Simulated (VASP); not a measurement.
# Mg3CrO4 (Pm-3m) in VASP: single point with r2SCAN

Aim: the single point of Mg3CrO4 with r2SCAN.

Program: VASP 6.6.1. These are calculated values, not measurements. Logs are shortened: lines on timing, memory, paths and dates and some standing lists are left out, and cuts for length are marked.

## 1. Starting point

The structure is cubic, space group Pm-3m (No. 221). Conventional cell: a = 4.315 Å, b = 4.315 Å, c = 4.315 Å, α = 90.00°, β = 90.00°, γ = 90.00°. Around Mg (site symmetry 4/mmm) lie 6 O at 2.16 Å. Around Cr (site symmetry m-3m) lie 6 O at 2.16 Å. O (site symmetry 4/mmm) is surrounded by 4 Mg at 2.16 Å and 2 Cr at 2.16 Å. Around O (site symmetry m-3m) lie 6 Mg at 2.16 Å.

The cell comes from a database or a generator and needn't be the stable form of this composition.

## 2. Single point, r2SCAN, collinear spin, typed start

The input, POSCAR:

```
Mg3CrO4
1.0
    4.3150785300      0.0000000000      0.0000000000
    0.0000000000      4.3150785300      0.0000000000
    0.0000000000      0.0000000000      4.3150785300
Mg Cr O
3 1 4
Direct
    0.0000000000      0.5000000000      0.5000000000
    0.5000000000      0.0000000000      0.5000000000
    0.5000000000      0.5000000000      0.0000000000
    0.0000000000      0.0000000000      0.0000000000
    0.5000000000      0.0000000000      0.0000000000
    0.5000000000      0.5000000000      0.5000000000
    0.0000000000      0.0000000000      0.5000000000
    0.0000000000      0.5000000000      0.0000000000
```

The input, INCAR.step1:

```
PREC     = Accurate       # precision mode
ENCUT    = 520            # plane-wave cutoff, eV
ISMEAR   = 0              # smearing method
SIGMA    = 0.1            # smearing width, eV
LREAL    = False          # projectors in reciprocal space
LASPH    = True           # aspherical terms in the spheres
NELM     = 150            # most SCF steps
ISPIN    = 2              # spin polarisation
MAGMOM   = 0 0 0 3 0 0 0 0 # initial moments
LMAXMIX  = 4              # l up to which the mixer works
NBANDS   = 35             # bands
GGA      = PE             # functional
ALGO     = Normal         # electronic algorithm
EDIFF    = 1E-4           # SCF threshold, eV
LWAVE    = True           # write WAVECAR
LCHARG   = False          # write CHGCAR
```

The input, INCAR.step2:

```
PREC     = Accurate       # precision mode
ENCUT    = 520            # plane-wave cutoff, eV
EDIFF    = 1E-7           # SCF threshold, eV
ISMEAR   = 0              # smearing method
SIGMA    = 0.1            # smearing width, eV
LREAL    = False          # projectors in reciprocal space
LASPH    = True           # aspherical terms in the spheres
NELM     = 150            # most SCF steps
ALGO     = Normal         # electronic algorithm
ISIF     = 2              # what is computed and relaxed
LWAVE    = False          # write WAVECAR
LCHARG   = False          # write CHGCAR
ISPIN    = 2              # spin polarisation
MAGMOM   = 0 0 0 3 0 0 0 0 # initial moments
LORBIT   = 11             # projections on sites
LMAXMIX  = 4              # l up to which the mixer works
METAGGA  = R2SCAN         # meta-GGA
LMIXTAU  = True         
NBANDS   = 35             # bands
ISTART   = 1
```

The input, KPOINTS:

```
regular mesh
0
Gamma
  4 4 4
```

Potentials or basis: VASP PAW PBE potentials, release 64 (Mg, Cr_pv, O).

Started as:

```
cat potpaw_PBE.64/Mg/POTCAR potpaw_PBE.64/Cr_pv/POTCAR potpaw_PBE.64/O/POTCAR > POTCAR
cp INCAR.step1 INCAR
mpirun -np 1 vasp_std > vasp.out
cp INCAR.step2 INCAR
mpirun -np 1 vasp_std > vasp.out
```

OUTCAR:

```text
PREC = Accurate
   ENCUT = 520
   EDIFF = 1E-7
   ISMEAR = 0
   LREAL = False
   LASPH = True
   NELM = 150
   ISIF = 2
   ISPIN = 2
   LORBIT = 11
   METAGGA = R2SCAN
   ISTART = 1

 ion  position               nearest neighbor table
   1  0.000  0.500  0.500-   6 2.16   7 2.16   8 2.16   8 2.16   7 2.16   6 2.16   3 3.05   4 3.05
                             2 3.05   2 3.05   4 3.05   3 3.05   4 3.05   2 3.05   3 3.05   4 3.05
   2  0.500  0.000  0.500-   5 2.16   6 2.16   7 2.16   5 2.16   6 2.16   7 2.16   3 3.05   4 3.05
                             1 3.05   1 3.05   3 3.05   3 3.05   3 3.05   1 3.05   4 3.05   4 3.05
   3  0.500  0.500  0.000-   5 2.16   6 2.16   8 2.16   6 2.16   5 2.16   8 2.16   1 3.05   2 3.05
                             1 3.05   2 3.05   4 3.05   2 3.05   2 3.05   1 3.05   4 3.05   4 3.05
   4  0.000  0.000  0.000-   5 2.16   7 2.16   8 2.16   7 2.16   8 2.16   5 2.16   1 3.05   2 3.05
                             1 3.05   1 3.05   3 3.05   2 3.05   1 3.05   2 3.05   3 3.05   3 3.05
   5  0.500  0.000  0.000-   2 2.16   3 2.16   4 2.16   2 2.16   3 2.16   4 2.16
   6  0.500  0.500  0.500-   1 2.16   2 2.16   3 2.16   3 2.16   2 2.16   1 2.16
   7  0.000  0.000  0.500-   1 2.16   2 2.16   4 2.16   4 2.16   1 2.16   2 2.16
   8  0.000  0.500  0.000-   1 2.16   3 2.16   4 2.16   1 2.16   4 2.16   3 2.16

  LATTYP: Found a simple cubic cell.
 ALAT       =     4.3150785300

  Lattice vectors:

 A1 = (   4.3150785300,   0.0000000000,   0.0000000000)
 A2 = (   0.0000000000,   4.3150785300,   0.0000000000)
 A3 = (   0.0000000000,   0.0000000000,   4.3150785300)

Analysis of symmetry for initial positions (statically):
=====================================================================
 Subroutine PRICEL returns:
 Original cell was already a primitive cell.

 Routine SETGRP: Setting up the symmetry group for a
 simple cubic supercell.

 Subroutine GETGRP returns: Found 48 space group operations
 (whereof 48 operations were pure point group operations)
 out of a pool of 48 trial point group operations.

The static configuration has the point symmetry O_h .

Analysis of symmetry for dynamics (positions and initial velocities):
=====================================================================
 Subroutine PRICEL returns:
 Original cell was already a primitive cell.

 Routine SETGRP: Setting up the symmetry group for a
 simple cubic supercell.

 Subroutine GETGRP returns: Found 48 space group operations
 (whereof 48 operations were pure point group operations)
 out of a pool of 48 trial point group operations.

The dynamic configuration has the point symmetry O_h .

Analysis of structural, dynamic, and magnetic symmetry:
=====================================================================
 Subroutine PRICEL returns:
 Original cell was already a primitive cell.

 Routine SETGRP: Setting up the symmetry group for a
 simple cubic supercell.

 Subroutine GETGRP returns: Found 48 space group operations
 (whereof 48 operations were pure point group operations)
 out of a pool of 48 trial point group operations.

The overall configuration has the point symmetry O_h .

 Subroutine INISYM returns: Found 48 space group operations
 (whereof 48 operations are pure point group operations),
 and found     1 'primitive' translations

----------------------------------------------------------------------------------------

                                     Primitive cell

  volume of cell :      80.3463

  direct lattice vectors                    reciprocal lattice vectors
     4.315078530  0.000000000  0.000000000     0.231745493  0.000000000  0.000000000
     0.000000000  4.315078530  0.000000000     0.000000000  0.231745493  0.000000000
     0.000000000  0.000000000  4.315078530     0.000000000  0.000000000  0.231745493

  length of vectors
     4.315078530  4.315078530  4.315078530     0.231745493  0.231745493  0.231745493

  position of ions in fractional coordinates (direct lattice)
     0.000000000  0.500000000  0.500000000
     0.500000000  0.000000000  0.500000000
     0.500000000  0.500000000  0.000000000
     0.000000000  0.000000000  0.000000000
     0.500000000  0.000000000  0.000000000
     0.500000000  0.500000000  0.500000000
     0.000000000  0.000000000  0.500000000
     0.000000000  0.500000000  0.000000000

  ion indices of the primitive-cell ions
   primitive index   ion index
                 1           1
                 2           2
                 3           3
                 4           4
                 5           5
                 6           6
                 7           7
                 8           8

[... 36 lines left out ...]
  0.500000  0.500000  0.250000      6.000000
  0.500000  0.500000  0.500000      1.000000
   k-points           NKPTS =     10   k-points in BZ     NKDIM =     10   number of bands    NBANDS=     35
   number of dos      NEDOS =    301   number of ions     NIONS =      8
   total plane-waves  NPLWV =  32768
   dimension x,y,z NGX =    32 NGY =   32 NGZ =   32
   dimension x,y,z NGXF=    64 NGYF=   64 NGZF=   64
   ions per type =               3   1   4
   NGX,Y,Z   is equivalent  to a cutoff of  12.33, 12.33, 12.33 a.u.
   NGXF,Y,Z  is equivalent  to a cutoff of  24.66, 24.66, 24.66 a.u.
 SYSTEM =  unknown system
   PREC   = accura    normal or accurate (medium, high low for compatibility)
   ISTART =      1    job   : 0-new  1-cont  2-samecut
   ICHARG =      0    charge: 1-file 2-atom 10-const
   ISPIN  =      2    spin polarized calculation?
   LNONCOLLINEAR =      F non collinear calculations
   LSORBIT =      F    spin-orbit coupling
   LASPH  =      T    aspherical Exc in radial PAW
   ENCUT  =  520.0 eV  38.22 Ry    6.18 a.u.   8.02  8.02  8.02*2*pi/ulx,y,z
   NELM   =    150;   NELMIN=  2; NELMDL=  0     # of ELM steps
   EDIFF  = 0.1E-06   stopping-criterion for ELM
   LREAL  =      F    real-space projection
   EDIFFG = 0.1E-05   stopping-criterion for IOM
   NSW    =      0    number of steps for IOM
   IBRION =     -1    ionic relax: 0-MD 1-quasi-New 2-CG
   NFREE  =      0    steps in history (QN), initial steepest desc. (CG)
   ISIF   =      2    stress and relaxation
   ISYM   =      2    0-nonsym 1-usesym 2-fastsym
   POTIM  = 0.5000    time-step for ionic-motion
   TEBEG  =    0.0;   TEEND  =   0.0 temperature during run
   PSTRESS=    0.0 pullay stress
   NELECT =      42.0000    total number of electrons
   NUPDOWN=      -1.0000    fix difference up-down
   EMIN   =  10.00;   EMAX   =-10.00  energy-range for DOS
   EFERMI =   0.00;   METHOD = LEGACY
   ISMEAR =     0;   SIGMA  =   0.10  broadening in eV -4-tet -1-fermi 0-gaus
   EFERMI_NEDOS =   21; number of points for ismear=-14 and -15
   IALGO  =     38    algorithm
   IMIX   =      4    mixing-type and parameters
     AMIX     =   0.40;   BMIX     =  1.00
     AMIX_MAG =   1.60;   BMIX_MAG =  1.00
  volume/ion in A,a.u.               =      10.04        67.78
  Fermi-wavevector in a.u.,A,eV,Ry     =   1.318771  2.492115 23.662649  1.739156
  Thomas-Fermi vector in A             =   2.448716
   LORBIT       =     11    0 simple, 1 ext, 2 COOP (PROOUT), +10 PAW based schemes
   METAGGA = R2SCAN    functional components
   LHFCALC =     F    Hartree Fock is set to
   AEXX    =    0.0000 exact exchange contribution
   IVDW    =     0    specifies the selected vdW correction
   LEPSILON=     F    determine dielectric tensor
   LRPA    =     F    only Hartree local field effects (RPA)
 spin polarized calculation
 Gauss-broadening in eV      SIGMA  =   0.10
  energy-cutoff  :      520.00
  volume of cell :       80.35
 maximum number of plane-waves:      2176
   NGX = 17   NGY = 17   NGZ = 17

 number of electron      41.9999960 magnetization       4.0000001

 Free energy of the ion-electron system (eV)
  ---------------------------------------------------
  ext. energy  EPLUGINS =         0.00000000
  ---------------------------------------------------
  free energy    TOTEN  =       -72.52556532 eV

  energy without entropy =      -72.50908803  energy(sigma->0) =      -72.51732668

 E-fermi :   7.8465     XC(G=0): -11.7115

 val. band max:        7.8338289623   @ k =   0.5000   0.2500   0.2500
 cond. band min:       7.8677398978   @ k =   0.2500   0.2500   0.2500
 fundamental gap:      0.0339109355
 Fermi energy:         7.8465273069

 spin component 1

 k-point     1 :       0.0000    0.0000    0.0000
  band No.  band energies     occupation
      1     -39.1725      1.00000
      2     -39.1725      1.00000
      3     -39.1725      1.00000
      4     -14.9889      1.00000
      5     -13.8498      1.00000
      6     -13.8498      1.00000
[... 349 lines left out ...]
     32      16.0495      0.00000
     33      16.0495      0.00000
 Fermi energy:         7.8465273069

 spin component 2

 k-point     1 :       0.0000    0.0000    0.0000
  band No.  band energies     occupation
      1     -34.3144      1.00000
      2     -34.3144      1.00000
      3     -34.3144      1.00000
      4     -14.9308      1.00000
      5     -13.7887      1.00000
      6     -13.7887      1.00000
[... 349 lines left out ...]
     32      16.3170      0.00000
     33      16.9087      0.00000
 [bands above 33 left out]

------------------------ aborting loop because EDIFF is reached ----------------------------------------

  FORCE on cell =-STRESS in cart. coord.  units (eV):
  Direction    XX          YY          ZZ          XY          YZ          ZX
  --------------------------------------------------------------------------------------
  -------------------------------------------------------------------------------------
  Total       -3.6237128     -3.6237128     -3.6237128      0.0000000      0.0000000      0.0000000
  in kB      -72.2600482    -72.2600482    -72.2600482      0.0000000      0.0000000      0.0000000
  external PRESSURE =     -72.2600482 kB  Pullay stress =       0.0000000 kB

 VOLUME and BASIS-vectors are now :
 -----------------------------------------------------------------------------
  energy-cutoff  :      520.00
  volume of cell :       80.35
      direct lattice vectors                 reciprocal lattice vectors
     4.315078530  0.000000000  0.000000000     0.231745493  0.000000000  0.000000000
     0.000000000  4.315078530  0.000000000     0.000000000  0.231745493  0.000000000
     0.000000000  0.000000000  4.315078530     0.000000000  0.000000000  0.231745493

 POSITION                                       TOTAL-FORCE (eV/Angst)
 -----------------------------------------------------------------------------------
      0.00000      2.15754      2.15754         0.000000      0.000000      0.000000
      2.15754      0.00000      2.15754         0.000000      0.000000      0.000000
      2.15754      2.15754      0.00000         0.000000      0.000000      0.000000
      0.00000      0.00000      0.00000         0.000000      0.000000      0.000000
      2.15754      0.00000      0.00000         0.000000      0.000000      0.000000
      2.15754      2.15754      2.15754         0.000000      0.000000      0.000000
      0.00000      0.00000      2.15754         0.000000      0.000000      0.000000
      0.00000      2.15754      0.00000         0.000000      0.000000      0.000000
 -----------------------------------------------------------------------------------
    total drift:                                0.000000      0.000000     -0.000000

  FREE ENERGIE OF THE ION-ELECTRON SYSTEM (eV)
  ---------------------------------------------------
  free  energy   TOTEN  =       -72.5255653249 eV

  energy  without entropy=      -72.5090880276  energy(sigma->0) =      -72.51732668

 total charge

# of ion       s       p       d       tot
------------------------------------------
    1        0.130   0.151   0.061   0.342
    2        0.130   0.151   0.061   0.342
    3        0.130   0.151   0.061   0.342
    4        0.291   6.203   4.190  10.684
    5        1.552   3.525   0.000   5.077
    6        1.544   3.545   0.000   5.089
    7        1.552   3.525   0.000   5.077
    8        1.552   3.525   0.000   5.077
--------------------------------------------------
tot          6.881  20.776   4.375  32.031

 magnetization (x)

# of ion       s       p       d       tot
------------------------------------------
    1        0.001  -0.001   0.001   0.001
    2        0.001  -0.001   0.001   0.001
    3        0.001  -0.001   0.001   0.001
    4        0.068   0.028   3.628   3.724
    5        0.009   0.005   0.000   0.015
    6        0.001   0.001   0.000   0.002
    7        0.009   0.005   0.000   0.015
    8        0.009   0.005   0.000   0.015
--------------------------------------------------
tot          0.100   0.041   3.631   3.772
```

Run time: 2.2 min. Hardware: 1 thread of Intel Xeon Platinum 8375C at 2.90GHz (Ice Lake), shared host; peak memory 0.24 GiB.

What came out:

```yaml
Free_energy: -72.5256 eV
Pressure: -7.2 GPa
Band_gap_on_the_k_mesh: none (metal or under the smearing width)
Net_moment: 4.00 μB per cell
Site_moments: Mg +0.00; Cr +3.72; O +0.01, +0.00 μB
Valence_electrons_inside_the_program's_atomic_spheres: Mg 0.34; Cr 10.68; O 5.08, 5.09
```

Levels at points of the mesh, in eV from the Fermi level:
Spin up:
| k point | band 21 | band 22 | band 23 | band 24 | band 25 | band 26 |
| --- | --- | --- | --- | --- | --- | --- |
| (0.00, 0.00, 0.00) | -3.13 | -3.13 | -1.21 | -1.21 | -0.09 | 1.07 |
| (0.50, 0.00, 0.00) | -2.18 | -2.18 | -1.20 | -0.22 | 1.07 | 3.25 |
| (0.50, 0.50, 0.00) | -2.17 | -1.81 | -0.82 | 1.07 | 1.35 | 4.87 |
| (0.50, 0.50, 0.50) | -1.78 | -1.78 | 1.06 | 1.35 | 1.35 | 3.34 |
Spin down:
```csv
k point,band 15,band 16,band 17,band 18,band 19,band 20,band 21,band 22,band 23,band 24
"(0.00, 0.00, 0.00)",-6.08,-6.08,-4.97,-4.97,-4.97,0.28,1.12,1.12,1.12,2.52
"(0.50, 0.00, 0.00)",-6.60,-5.66,-5.66,-5.62,-5.62,1.33,2.33,2.33,2.56,2.78
"(0.50, 0.50, 0.00)",-6.62,-6.51,-5.55,-5.51,-5.51,2.35,2.35,2.72,2.91,4.61
"(0.50, 0.50, 0.50)",-5.57,-5.57,-5.55,-5.55,-5.55,2.99,2.99,2.99,3.42,3.87
```

Caveat: the k mesh is coarse (spacing up to 0.36 Å⁻¹), so the values aren't converged; the PAW data sets were made with another functional, which shifts forces and pressure a little; a cell with one magnetic atom can't hold antiferromagnetic order, which such compounds often take; semilocal functionals often make such compounds metallic where correlation or magnetic order opens a gap, which also shifts bond lengths.
